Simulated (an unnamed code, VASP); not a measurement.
# SbAsP2: VASP beside the unnamed code

Wanted: the spread between two codes on one cell, functional and k mesh. Of the first pair: The structure shown is the start of the unnamed-code relaxation below; VASP solves that cell, so the two are compared at the walk's first step.

Method: plane waves, with VASP 6.6.1 beside it; PBE, in the unnamed code.

### 1. The structure

The cell holds 4 atoms: 1 Sb, 1 As and 2 P. Its edges and angles: a = 4.837 Å, b = 3.653 Å, c = 28.762 Å, α = 90.0°, β = 90.0°, γ = 90.0°. As first built, before any earlier steps moved the atoms or strained the cell (in the runner's words): the As of the upper face replaced by Sb in a single layer of AsP. Vacuum lies along c. The height across the vacuum is the one that the program set for its solve, not the one typed.

### 2. The unnamed code: relaxation, PBE

The unnamed code runs on its default PAW (the set named soft_2) files.

The two programs are compared at the cell with which this relaxation starts, whose forces are those of its first step.

The input, input.yaml:

```yaml
crystal:
  lattice:
    - [4.8365985, 0.0, 0.0]
    - [0.0, 3.65323513, 0.0]
    - [0.0, 0.0, 18.38614449]
  atoms:
    - { symbol: Sb, position: [0.65624906, 0.5, 0.56747386] }
    - { symbol: As, position: [0.47109354, 0.5, 0.43252614] }
    - { symbol: P, position: [0.0, 0.0, 0.5604753] }
    - { symbol: P, position: [0.12734261, 0.0, 0.4395247] }
  periodic: [true, true, false]
kpoints:
  mp_grid: { grid: [6, 7, 1] }
scf:
  occupations: { method: fermi_dirac, width: 0.05 }
hamiltonian:
  xc: pbe
  pseudopotentials: { kind: paw }
output:
  forces: true
  stress: true
relax:
  f_tol: 0.02
  max_steps: 50
  cell: {}
```

Command:

```bash
dft run input.yaml --threads 4 --pin off --max-ram 8192MiB --backend cpu --events-out ev --progress --plain --runs-dir out
```

Numbers of over 12 decimals in the logs are rounded to 6 here.

Output:

```text
Warning: crystal.periodic: the lattice vector that does not repeat stood 0.000° off the slab's normal, 18.386 Å along it as the deck builds it. The run solves the slab on a vector along the normal, 28.762 Å long, with every atom where it was (on the deck's vector they left 15.90 Å outside them, and the widest stretch free of ions among them is 2.22 Å). A fractional position that the run reports is one of the run's ce [...]
crystal.periodic: the lattice vector that does not repeat stood 0.000° off the slab's normal, 18.386 Å along it as the deck builds it. The run solves the slab on a vector along the normal, 28.762 Å long, with every atom where it was (on the deck's vector they left 15.90 Å outside them, and the widest stretch free of ions among them is 2.22 Å). A fractional position that the run reports is one of the run's cell, which [...]
Engine: dft, x86_64-unknown-linux-gnu
Pseudopotentials: kind: paw
Pseudopotential: Sb, paw, valence charge 15, recommended cutoff 420 eV (normal), Sb.paw
Pseudopotential: As, paw, valence charge 15, recommended cutoff 420 eV (normal), As.paw
Pseudopotential: P, paw, valence charge 5, recommended cutoff 420 eV (normal), P.paw
Functional definition: PBE
  parameter kappa = 0.804
  parameter beta = 0.066725
  exchange = pbe_x(kappa = kappa, mu = beta*pi^2/3)
  correlation = pbe_c(beta = beta)
Crystal: 4 atoms, lattice volume = 508.208 Å³
Basis set: ecut = 420 eV, 9865 PW (Γ), exchange–correlation on 72×50×400 points (8 copies of the dense FFT grid, shifted against one another)
Bands: 24, of which v1, the nominal top of the filled ones, is band 20 counted from 1 (19 counted from 0)
Symmetry: 2 space group operations
Space group: Pm (ITA 6), of the structure as read, at distance tolerance 8.0e-5 Å
k-points: 16 of 42 (time reversal used)
Non-local potential: Sb, projectors of the file, l = 0: 2, l = 1: 2, l = 2: 2, l = 3: 2
Non-local potential: As, projectors of the file, l = 0: 2, l = 1: 2, l = 2: 3, l = 3: 1
Non-local potential: P, projectors of the file, l = 0: 2, l = 1: 2, l = 2: 2
PAW form: soft (Blöchl's): semilocal exchange-correlation on the pseudo side does not see the compensation charge
PAW one-centre angular grid: Sb, 590 points (default); XC on 64 Gauss nodes
PAW one-centre angular grid: As, 590 points (default); XC on 64 Gauss nodes
PAW one-centre angular grid: P, 110 points (default); XC on 64 Gauss nodes
Initial density: superposition of atomic densities (neutral atoms: chi_scale 0, normalization atom), corrected by the library's trained network
Initial wavefunctions: pseudopotential atomic-orbital guess
Functional: x = pbe(κ = 0.804, μ = 0.219515), c = pbe(β = 0.066725)
SCF iter   1: F=—  HF=-12851.434299 eV  |F-HF|=—  |Δ(HF+E_count)|=         —  Δρ=1.11e-3  dr2=3.07e-2  ethr=1.77e-3  ⟨swp⟩=11.9  Hψ=2618  notcnv=0
[...]
SCF iter   7: F=-12851.603858 eV  HF=-12851.603858 eV  |F-HF|=3.42e-10  |Δ(HF+E_count)|=  4.13e-10  Δρ=8.02e-7  dr2=4.17e-9  ethr=3.19e-10  ⟨swp⟩=6.2  Hψ=1686  notcnv=0
SCF 8 converged in 7 iterations: F = -12851.603858 eV  dr2 = 4.17e-9
relax step   8: F+E_penalty+E_count = -12851.60385805 eV  Δ(F+E_penalty+E_count) = -7.265e-4 eV  max|allowed force component| = 3.569e-2 eV/Å  Δτ_max = 0.0084 Å  P = +0.074 N/m  Ω = 489.961 Å³  energy of the carried Pulay correction = +5.706e-4 eV  fix = [c, alpha, beta]  reactions: c +0.000 N/m; beta +0.000 N/m/rad  (7 SCF iters, dr2 threshold 1.28e-7 eV, accepted)
[...]
relax step   9: F+E_penalty+E_count = -12851.60419111 eV  Δ(F+E_penalty+E_count) = -3.331e-4 eV  max|allowed force component| = 2.449e-2 eV/Å  Δτ_max = 0.0056 Å  P = +0.045 N/m  Ω = 488.733 Å³  energy of the carried Pulay correction = +6.098e-4 eV  fix = [c, alpha, beta]  reactions: c -0.000 N/m; beta +0.000 N/m/rad  (7 SCF iters, dr2 threshold 7.96e-8 eV, accepted)
[...]
relax step  10: F+E_penalty+E_count = -12851.60423998 eV  Δ(F+E_penalty+E_count) = -4.887e-5 eV  max|allowed force component| = 1.562e-2 eV/Å  Δτ_max = 0.0050 Å  P = +0.016 N/m  Ω = 488.869 Å³  energy of the carried Pulay correction = +6.055e-4 eV  fix = [c, alpha, beta]  reactions: c +0.000 N/m; beta +0.000 N/m/rad  (6 SCF iters, dr2 threshold 3.75e-8 eV, accepted)
[...]
relax step  11: F+E_penalty+E_count = -12851.60376512 eV  Δ(F+E_penalty+E_count) = +4.749e-4 eV  max|allowed force component| = 1.567e-2 eV/Å  Δτ_max = 0.0000 Å  P = +0.014 N/m  Ω = 488.869 Å³  fix = [c, alpha, beta]  reactions: c +0.000 N/m; beta +0.000 N/m/rad  stress off target by 1.84e-2 N/m on what of the cell is left free  SCF on the basis re-selected at this cell (its energy is not comparable with the rows above)  (7 SCF iters)
basis re-selected at this cell: Δ(F+E_penalty+E_count) = +4.749e-4 eV, ΔP = -0.002 N/m vs the last step (what re-selecting the basis moved, of the pressure what is left beyond the Pulay correction that the steps carried, after the strain that the cell walked since its last selection, with what the two solves' SCF thresholds leave and, on support functions, any second-order correction that the steps lacked; it is no measure of the basis error at this ecutwfc). The dense FFT grid was sized anew with the basis: this SCF ran on 32×25×200 points, the steps before it on 36×25×200, so part of this shift can come from that change (see relax.cell in the input reference). [rest of the remark cut]
SCF converged after 7 iterations
Free energy (F): -12851.603765 eV
Harris-Foulkes:  -12851.603765 eV  (|F-HF|=2.84e-10)
Internal energy: -12851.603711 eV  (E = F + TS)
E sigma→0 (E₀):  -12851.603738 eV
Entropy (-TS):   -0.000054 eV (-0.013 meV/atom)
Fermi energy:    -4.188144 eV
--- Per-component energies (eV) ---
  E_band       = -941.699288
  E_kinetic    = 446.571708
  E_local      = -52035.410977  (includes V_loc(G=0)·N_el)
  E_nonlocal   = -240.404689
  E_hartree    = 25729.157806
  E_xc         = -338.508086
  E_vxc        = -293.987355  (∫ρ·V_xc dr)
  E_paw        = -7548.762478  (= ΣΔE_a)
  E_vpaw       = -276.783389  (= ΣTr[D̂ρ^β])
  E_aug_tail   = 0.000013  (compensation charges beyond the density's cutoff)
  E_ewald      = 21135.752991
  E_smearing   = -0.000054  (= −TS)
  E_closure    = 0.000000  (closes the sum)
  Σ components = -12851.603765   (vs F -12851.603765, Δ=0.00e0)
--- Forces (eV/Å), atoms counted from 1 ---
  atom   1  Sb    -0.00980705     0.00000000     0.01452592
  atom   2  As    -0.00452343     0.00000000    -0.01566963
  atom   3  P     -0.00003885     0.00000000    -0.00981993
  atom   4  P      0.01436930     0.00000000     0.01096364
  max |Σ_I F_I| component: 2.17e-8 eV/Å
--- 2D stress c σ (N/m, compression-positive) ---
        0.008858       0.000000      -0.000000
        0.000000       0.018435       0.000000
       -0.000000       0.000000       0.000000
  P = ½ c Tr σ = 0.0136 N/m
--- Relaxed structure (10 steps of the walk, 10 accepted, 1 SCFs on fresh bases) ---
  F+E_penalty+E_count = -12851.60376512 eV   max|allowed force component| = 1.567e-2 eV/Å   (the final SCF, on the basis selected at the relaxed cell)
  cell:  # Å, volume = 488.8690 Å³
    - [4.623088, 0.0, 0]
    - [0.0, 3.676514, 0.0]
    - [0, 0.0, 28.762337]
  atoms:
    - { symbol: Sb, position: [0.643714, 0.5, 0.366978] }
    - { symbol: As, position: [0.463727, 0.5, 0.276717] }
    - { symbol: P, position: [0.024516, 0.0, 0.354955] }
    - { symbol: P, position: [0.122728, 0.0, 0.279838] }
```

Run time: 50 s. Hardware: 4 threads of Intel Xeon Platinum 8488C (Sapphire Rapids), shared host; peak memory 0.87 GiB.

The column dr2 measures how far the density is from self-consistency, as an energy; F and HF (Harris–Foulkes) agree once it is small.

### 3. VASP: single point, PBE, start cell, pair 1

The same cell, functional, mesh and smearing now go to VASP, with its own data sets.

Lines of VASP's logs that name or quote its potential files are left out.

The input, INCAR:

```
SYSTEM = SbAsP2
PREC = Accurate
ENCUT = 400
EDIFF = 1E-06
NELM = 120
ISMEAR = -1
SIGMA = 0.05
LREAL = .FALSE.
ALGO = Normal
GGA = PE
NBANDS = 16
LORBIT = 11
LWAVE = .FALSE.
LCHARG = .FALSE.
ISIF = 2
LDIPOL = .TRUE.
IDIPOL = 3
DIPOL = 0.5 0.5 0.32
LVHAR = .TRUE.
LASPH = .TRUE.
GGA_COMPAT = .FALSE.
EFERMI = MIDGAP
NELMDL = -8
KPAR = 2
```

The input, POSCAR:

```
SbAsP2
1.0
    4.8365990000      0.0000000000      0.0000000000
    0.0000000000      3.6532350000      0.0000000000
    0.0000000000      0.0000000000     28.7623370000
Sb As P
1 1 2
Direct
    0.6562489468      0.5000001369      0.3627541114
    0.4710934274      0.5000001369      0.2764896330
    0.0000000000      0.0000000000      0.3582803442
    0.1273425810      0.0000000000      0.2809634349
```

The input, KPOINTS:

```
Automatic mesh
0
Gamma
6 7 1
0 0 0
```

PAW data sets: Sb, As and P (PBE family, release 64).

Command:

```bash
mpirun -np 2 vasp_std
```

Output:

```text
[banner, memory and clock lines left out]
running    2 mpi-ranks, on    1 nodes
 distrk:  each k-point on    1 cores,    2 groups
 distr:  one band on    1 cores,    1 groups

 POSCAR found type information on POSCAR SbAsP
 POSCAR found :  3 types and       4 ions
 LDA part: xc-table for (Slater+PW92), standard interpolation
 POSCAR, INCAR and KPOINTS ok, starting setup
 FFT: planning ... GRIDC
 FFT: planning ... GRID_SOFT
 FFT: planning ... GRID
 WAVECAR not read
 entering main loop
       N       E                     dE             d eps       ncg     rms          rms(c)
DAV:   1     0.127570689549E+03    0.12757E+03   -0.48620E+03   512   0.664E+02
DAV:   2    -0.231306714551E+01   -0.12988E+03   -0.12367E+03   824   0.136E+02
DAV:   3    -0.188269894842E+02   -0.16514E+02   -0.16421E+02   712   0.582E+01
DAV:   4    -0.192400080684E+02   -0.41302E+00   -0.41187E+00   728   0.118E+01
DAV:   5    -0.192527276301E+02   -0.12720E-01   -0.12717E-01   768   0.197E+00
DAV:   6    -0.192530564566E+02   -0.32883E-03   -0.32882E-03   744   0.282E-01
DAV:   7    -0.192530613986E+02   -0.49420E-05   -0.49421E-05   792   0.341E-02
DAV:   8    -0.192530614891E+02   -0.90466E-07   -0.90734E-07   672   0.418E-03    0.680E+00
DAV:   9    -0.190381403384E+02    0.21492E+00   -0.35975E-01   648   0.316E+00    0.415E+00
DAV:  10    -0.190005070018E+02    0.37633E-01   -0.23837E-01   712   0.243E+00    0.547E-01
DAV:  11    -0.189938733692E+02    0.66336E-02   -0.26624E-02   664   0.994E-01    0.387E-01
DAV:  12    -0.189933354550E+02    0.53791E-03   -0.42257E-03   728   0.361E-01    0.116E-01
DAV:  13    -0.189930044421E+02    0.33101E-03   -0.28318E-04   816   0.890E-02    0.472E-02
DAV:  14    -0.189926777522E+02    0.32669E-03   -0.30275E-04   712   0.738E-02    0.307E-02
[...]
DAV:  19    -0.189932583485E+02   -0.37062E-04   -0.11704E-06   568   0.448E-03    0.163E-03
DAV:  20    -0.189933047765E+02   -0.46428E-04   -0.23192E-06   584   0.464E-03    0.296E-03
DAV:  21    -0.189933231151E+02   -0.18339E-04   -0.57931E-07   568   0.244E-03    0.999E-04
DAV:  22    -0.189933377632E+02   -0.14648E-04   -0.45229E-07   520   0.209E-03    0.792E-04
DAV:  23    -0.189933432615E+02   -0.54983E-05   -0.11395E-07   568   0.104E-03    0.465E-04
DAV:  24    -0.189933487099E+02   -0.54484E-05   -0.19986E-07   512   0.110E-03    0.170E-04
DAV:  25    -0.189933497507E+02   -0.10408E-05   -0.19076E-08   568   0.419E-04    0.117E-04
DAV:  26    -0.189933504015E+02   -0.65076E-06   -0.91508E-09   472   0.278E-04
   1 F= -.18993350E+02 E0= -.18993348E+02  d E =-.410053E-05
```

(Continued in part 2 of 2.)

[Lines on the potential files, build, host, timing and source positions are cut from VASP's logs without a mark.]

[Logs are printed without paths, hosts, clocks, repeated set-up lines and the standing remarks that a program may print on its own settings, such as how far it seeks lower states.]

[Hosts, paths, dates, database ids (printed as entryN), source tags and the programs' standing remarks are cut or masked in the printed files.]

[VASP runs that did not converge can be left out without a line of their own.]
